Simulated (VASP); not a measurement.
## Lattice of Co2Si across functionals and dispersion corrections

Which functional gives the lattice of Co2Si as experiment finds it, and is a dearer one worth its cost? The levels: LDA, PBEsol, PBE, r2SCAN, PBE + D3(BJ), r2SCAN + rVV10, vdW-DF-cx and BLYP + D3(BJ). The start is a cell from a database of measured crystal structures.

Method: LDA, spin-polarised from a ferromagnetic start; plane waves and PAW (Co, Si), in the first sound run; inputs show where later runs differ, in VASP 6.6.1.

## 1. The structure

Before any relaxation, the start is as follows. The structure is orthorhombic, space group Pnma (No. 62). Conventional cell: a = 4.918 Å, b = 3.738 Å, c = 7.109 Å, α = 90.00°, β = 90.00°, γ = 90.00°. Nearest to Co lie 5 Si at 2.34 to 2.57 Å and 5 Co at 2.50 to 2.59 Å. Nearest to Co lie 5 Si at 2.32 to 2.62 Å and 5 Co at 2.54 to 2.65 Å. Si has 10 Co at 2.32 to 2.62 Å nearest. Farther neighbours are not listed.

Coordinates:

```xyz
12
Lattice="4.9180 0.0000 0.0000 0.0000 3.7380 0.0000 0.0000 0.0000 7.1090" Properties=species:S:1:pos:R:3 pbc="T T T"
Co    4.7311    2.8035    1.5498
Co    0.1869    0.9345    5.5592
Co    2.6459    0.9345    5.1043
Co    2.2721    2.8035    2.0047
Co    4.0623    2.8035    3.9953
Co    0.8557    0.9345    3.1137
Co    3.3147    0.9345    0.4408
Co    1.6033    2.8035    6.6682
Si    1.4656    2.8035    4.3436
Si    3.4524    0.9345    2.7654
Si    0.9934    0.9345    0.7891
Si    3.9246    2.8035    6.3199
```

## 2. Relaxation with LDA

Properties are meant for the cell that this level of theory prefers, so cell and atoms are relaxed first (ISIF = 3) until forces and stress are small; EDIFFG sets the threshold. LDA, the lowest rung, knows the local density alone.

INCAR

```
SYSTEM = Co2Si
PREC = Accurate
ENCUT = 520
EDIFF = 1E-06
NELM = 100
ISMEAR = -1
SIGMA = 0.05
LREAL = .FALSE.
ALGO = Normal
GGA = CA
NBANDS = 72
ISPIN = 2
MAGMOM = 2 2 2 2 2 2 2 2 0 0 0 0
LASPH = .TRUE.
LMAXMIX = 4
LORBIT = 11
LWAVE = .FALSE.
LCHARG = .FALSE.
KPAR = 8
IBRION = 2
NSW = 60
ISIF = 3
EDIFFG = -0.01
```

POSCAR

```
Co2Si
1.0
    4.9180000000      0.0000000000      0.0000000000
    0.0000000000      3.7380000000      0.0000000000
    0.0000000000      0.0000000000      7.1090000000
Co Si
8 4
Direct
    0.9620000000      0.7500000000      0.2180000000
    0.0380000000      0.2500000000      0.7820000000
    0.5380000000      0.2500000000      0.7180000000
    0.4620000000      0.7500000000      0.2820000000
    0.8260000000      0.7500000000      0.5620000000
    0.1740000000      0.2500000000      0.4380000000
    0.6740000000      0.2500000000      0.0620000000
    0.3260000000      0.7500000000      0.9380000000
    0.2980000000      0.7500000000      0.6110000000
    0.7020000000      0.2500000000      0.3890000000
    0.2020000000      0.2500000000      0.1110000000
    0.7980000000      0.7500000000      0.8890000000
```

KPOINTS

```
Automatic mesh
0
Gamma
6 7 4
0 0 0
```

The projector-augmented-wave data sets are Co and Si (PBE family, release 64).

The run is started by

```sh
mpirun -np 8 vasp_std
```

Log:

```text
[banner, memory and clock lines left out]
running    8 mpi-ranks, on    1 nodes
 distrk:  each k-point on    1 cores,    8 groups
 distr:  one band on    1 cores,    1 groups

 POSCAR found type information on POSCAR CoSi
 POSCAR found :  2 types and      12 ions
|                                                                             |
|           W    W    AA    RRRRR   N    N  II  N    N   GGGG   !!!           |
|           W    W   A  A   R    R  NN   N  II  NN   N  G    G  !!!           |
|           W    W  A    A  R    R  N N  N  II  N N  N  G       !!!           |
|           W WW W  AAAAAA  RRRRR   N  N N  II  N  N N  G  GGG   !            |
|           WW  WW  A    A  R   R   N   NN  II  N   NN  G    G                |
|           W    W  A    A  R    R  N    N  II  N    N   GGGG   !!!           |
|                                                                             |
|     For optimal performance we recommend to set                             |
|       NCORE = 2 up to number-of-cores-per-socket                            |
|     NCORE specifies how many cores store one orbital (NPAR=cpu/NCORE).      |
|     This setting can greatly improve the performance of VASP for DFT.       |
|     The default, NCORE=1 might be grossly inefficient on modern             |
|     multi-core architectures or massively parallel machines. Do your        |
|     Unfortunately you need to use the default for GW and RPA                |
|     calculations (for HF NCORE is supported but not extensively tested      |
|     yet).                                                                   |
|                                                                             |

|                                                                             |
|               ----> ADVICE to this user running VASP <----                  |
|                                                                             |
|     You enforced a specific xc type in the INCAR file but a different       |
|     [... a line on the potential file left out ...]
|     I HOPE YOU KNOW WHAT YOU ARE DOING!                                     |
|                                                                             |

 LDA part: xc-table for (Slater(with rela. corr.)+CA(PZ))
 , standard interpolation
 POSCAR, INCAR and KPOINTS ok, starting setup
 FFT: planning ... GRIDC
 FFT: planning ... GRID_SOFT
 FFT: planning ... GRID
 WAVECAR not read
 entering main loop
       N       E                     dE             d eps       ncg     rms          rms(c)
DAV:   1     0.684190919119E+03    0.68419E+03   -0.35351E+04 13824   0.151E+03
DAV:   2    -0.283366720659E+02   -0.71253E+03   -0.66060E+03 13824   0.344E+02
DAV:   3    -0.104088243659E+03   -0.75752E+02   -0.65134E+02 14600   0.133E+02
DAV:   4    -0.107228215322E+03   -0.31400E+01   -0.30969E+01 16184   0.281E+01
DAV:   5    -0.107319533536E+03   -0.91318E-01   -0.91272E-01 17696   0.390E+00    0.388E+01
DAV:   6    -0.110404209047E+03   -0.30847E+01   -0.11542E+02 16552   0.114E+02    0.341E+01
DAV:   7    -0.973827424178E+02    0.13021E+02   -0.57089E+01 16248   0.923E+01    0.220E+01
DAV:   8    -0.988971868033E+02   -0.15144E+01   -0.18659E+01 17336   0.741E+01    0.236E+01
DAV:   9    -0.954208663505E+02    0.34763E+01   -0.47392E+00 17600   0.356E+01    0.455E+00
DAV:  10    -0.954208397194E+02    0.26631E-04   -0.91400E-01 16416   0.605E+00    0.240E+00
DAV:  11    -0.954060820422E+02    0.14758E-01   -0.70851E-02 18792   0.216E+00    0.120E+00
DAV:  12    -0.954065215571E+02   -0.43951E-03   -0.11464E-02 18176   0.734E-01    0.332E-01
DAV:  13    -0.954069195049E+02   -0.39795E-03   -0.15024E-03 17120   0.274E-01    0.220E-01
DAV:  14    -0.954070895102E+02   -0.17001E-03   -0.28726E-04 18872   0.137E-01    0.124E-01
DAV:  15    -0.954071983983E+02   -0.10889E-03   -0.25679E-04 19320   0.151E-01    0.726E-02
DAV:  16    -0.954072405558E+02   -0.42157E-04   -0.98305E-05 18168   0.594E-02    0.398E-02
DAV:  17    -0.954072538555E+02   -0.13300E-04   -0.17293E-05 16504   0.300E-02    0.322E-02
DAV:  18    -0.954072608515E+02   -0.69960E-05   -0.82133E-06 14800   0.263E-02    0.169E-02
DAV:  19    -0.954072640615E+02   -0.32100E-05   -0.88467E-06 14672   0.252E-02    0.574E-03
DAV:  20    -0.954072645498E+02   -0.48825E-06   -0.26599E-06 10976   0.963E-03
   1 F= -.95407265E+02 E0= -.95355899E+02  d E =-.954073E+02  mag=     1.4175
 curvature:   0.00 expect dE= 0.000E+00 dE for cont linesearch  0.000E+00
 trial: gam= 0.00000 g(F)=  0.152E-01 g(S)=  0.274E+01 ort = 0.000E+00 (trialstep = 0.100E+01)
 search vector abs. value=  0.276E+01
 bond charge predicted
       N       E                     dE             d eps       ncg     rms          rms(c)
DAV:   1    -0.129641458722E+03   -0.34234E+02   -0.37356E+02 15440   0.161E+02    0.583E+01
DAV:   2    -0.115644780616E+03    0.13997E+02   -0.17485E+02 16176   0.158E+02    0.304E+01
DAV:   3    -0.977518634637E+02    0.17893E+02   -0.94537E+01 15928   0.989E+01    0.174E+01
DAV:   4    -0.983441009854E+02   -0.59224E+00   -0.16442E+01 18152   0.631E+01    0.186E+01
DAV:   5    -0.952297606288E+02    0.31143E+01   -0.40049E+00 18920   0.343E+01    0.732E+00
DAV:   6    -0.948963989413E+02    0.33336E+00   -0.70453E-01 17856   0.670E+00    0.337E+00
DAV:   7    -0.947454554895E+02    0.15094E+00   -0.12744E-01 19512   0.347E+00    0.112E+00
DAV:   8    -0.947441566911E+02    0.12988E-02   -0.22579E-02 15288   0.119E+00    0.859E-01
DAV:   9    -0.947434762585E+02    0.68043E-03   -0.25092E-03 16112   0.341E-01    0.407E-01
DAV:  10    -0.947433419903E+02    0.13427E-03   -0.21242E-03 17032   0.465E-01    0.284E-01
DAV:  11    -0.947432281535E+02    0.11384E-03   -0.32954E-04 16600   0.171E-01    0.103E-01
DAV:  12    -0.947432007623E+02    0.27391E-04   -0.45474E-05 20192   0.570E-02    0.326E-02
DAV:  13    -0.947432010304E+02   -0.26815E-06   -0.15146E-05 20096   0.290E-02    0.156E-02
DAV:  14    -0.947432027848E+02   -0.17544E-05   -0.20544E-06  9488   0.130E-02    0.864E-03
DAV:  15    -0.947432043451E+02   -0.15603E-05   -0.17303E-06  8056   0.109E-02    0.786E-03
DAV:  16    -0.947432050141E+02   -0.66900E-06   -0.11307E-06  7512   0.663E-03
   2 F= -.94743205E+02 E0= -.94697377E+02  d E =0.664060E+00  mag=     0.0016
[... from here on, the cycles between the ionic steps are left out ...]
   3 F= -.96044388E+02 E0= -.95991108E+02  d E =-.637123E+00  mag=     0.0006
   4 F= -.96044850E+02 E0= -.95991713E+02  d E =-.637585E+00  mag=     0.0006
   5 F= -.96044617E+02 E0= -.95991601E+02  d E =-.637353E+00  mag=     0.0006
   6 F= -.96054420E+02 E0= -.96001500E+02  d E =-.980284E-02  mag=     0.0005
   7 F= -.96056562E+02 E0= -.96003723E+02  d E =-.119449E-01  mag=     0.0005
   8 F= -.96062324E+02 E0= -.96008915E+02  d E =-.576198E-02  mag=     0.0006
   9 F= -.96062569E+02 E0= -.96008981E+02  d E =-.600620E-02  mag=     0.0007
  10 F= -.96065082E+02 E0= -.96011500E+02  d E =-.251391E-02  mag=     0.0009
  11 F= -.96065148E+02 E0= -.96011566E+02  d E =-.257918E-02  mag=     0.0011
  12 F= -.96066176E+02 E0= -.96012599E+02  d E =-.102842E-02  mag=     0.0013
  13 F= -.96066373E+02 E0= -.96012798E+02  d E =-.122494E-02  mag=     0.0015
  14 F= -.96066416E+02 E0= -.96012756E+02  d E =-.431861E-04  mag=     0.0018
  15 F= -.96066471E+02 E0= -.96012858E+02  d E =-.982121E-04  mag=     0.0021
 curvature:   0.12 expect dE= 0.280E-04 dE for cont linesearch  0.761E-08
 trial: gam= 0.53473 g(F)=  0.119E-03 g(S)=  0.117E-03 ort = 0.600E-05 (trialstep = 0.863E+00)
 search vector abs. value=  0.403E-03
 bond charge predicted
       N       E                     dE             d eps       ncg     rms          rms(c)
DAV:   1    -0.960666349328E+02   -0.16371E-03   -0.17338E-02 14136   0.511E-01    0.936E-02
DAV:   2    -0.960667851609E+02   -0.15023E-03   -0.14599E-03 20080   0.457E-01    0.152E-01
DAV:   3    -0.960667631236E+02    0.22037E-04   -0.92078E-04 16560   0.562E-01    0.156E-01
DAV:   4    -0.960665703786E+02    0.19274E-03   -0.30415E-04 16240   0.308E-01    0.174E-02
DAV:   5    -0.960665700284E+02    0.35023E-06   -0.53480E-05 15872   0.474E-02    0.129E-02
DAV:   6    -0.960665678713E+02    0.21571E-05   -0.53859E-06 13904   0.256E-02    0.274E-03
DAV:   7    -0.960665678512E+02    0.20135E-07   -0.63472E-07  7520   0.607E-03
  16 F= -.96066568E+02 E0= -.96013000E+02  d E =-.969747E-04  mag=     0.0025
 trial-energy change:   -0.000097  1 .order   -0.000106   -0.000207   -0.000005
 step:   0.8944(harm=  0.8854)  dis= 0.00166  next Energy=   -96.066568 (dE=-0.971E-04)
 reached required accuracy - stopping structural energy minimisation
```

It took 13 min on 8 MPI ranks of Intel Xeon 6975P-C (Granite Rapids), shared host; peak memory 5.4 GiB; 81 min of CPU time.

Lines that name or quote the potential files are left out of all logs, and their timing lines are given in words.

(Continued in part 2 of 6.)

[Lines on the potential files, build, host, timing and source positions are cut from VASP's logs without a mark.]

[Logs are printed without paths, hosts, clocks, repeated set-up lines and the standing remarks that a program may print on its own settings, such as how far it seeks lower states.]

[Hosts, paths, dates, database ids (printed as entryN), source tags and the programs' standing remarks are cut or masked in the printed files.]

[A measured line is paired with the nearest computed mode of its activity, which favours agreement.]

[In band tables of VASP the shares of atoms and orbitals are scaled to a sum of 1 inside the atoms' spheres.]
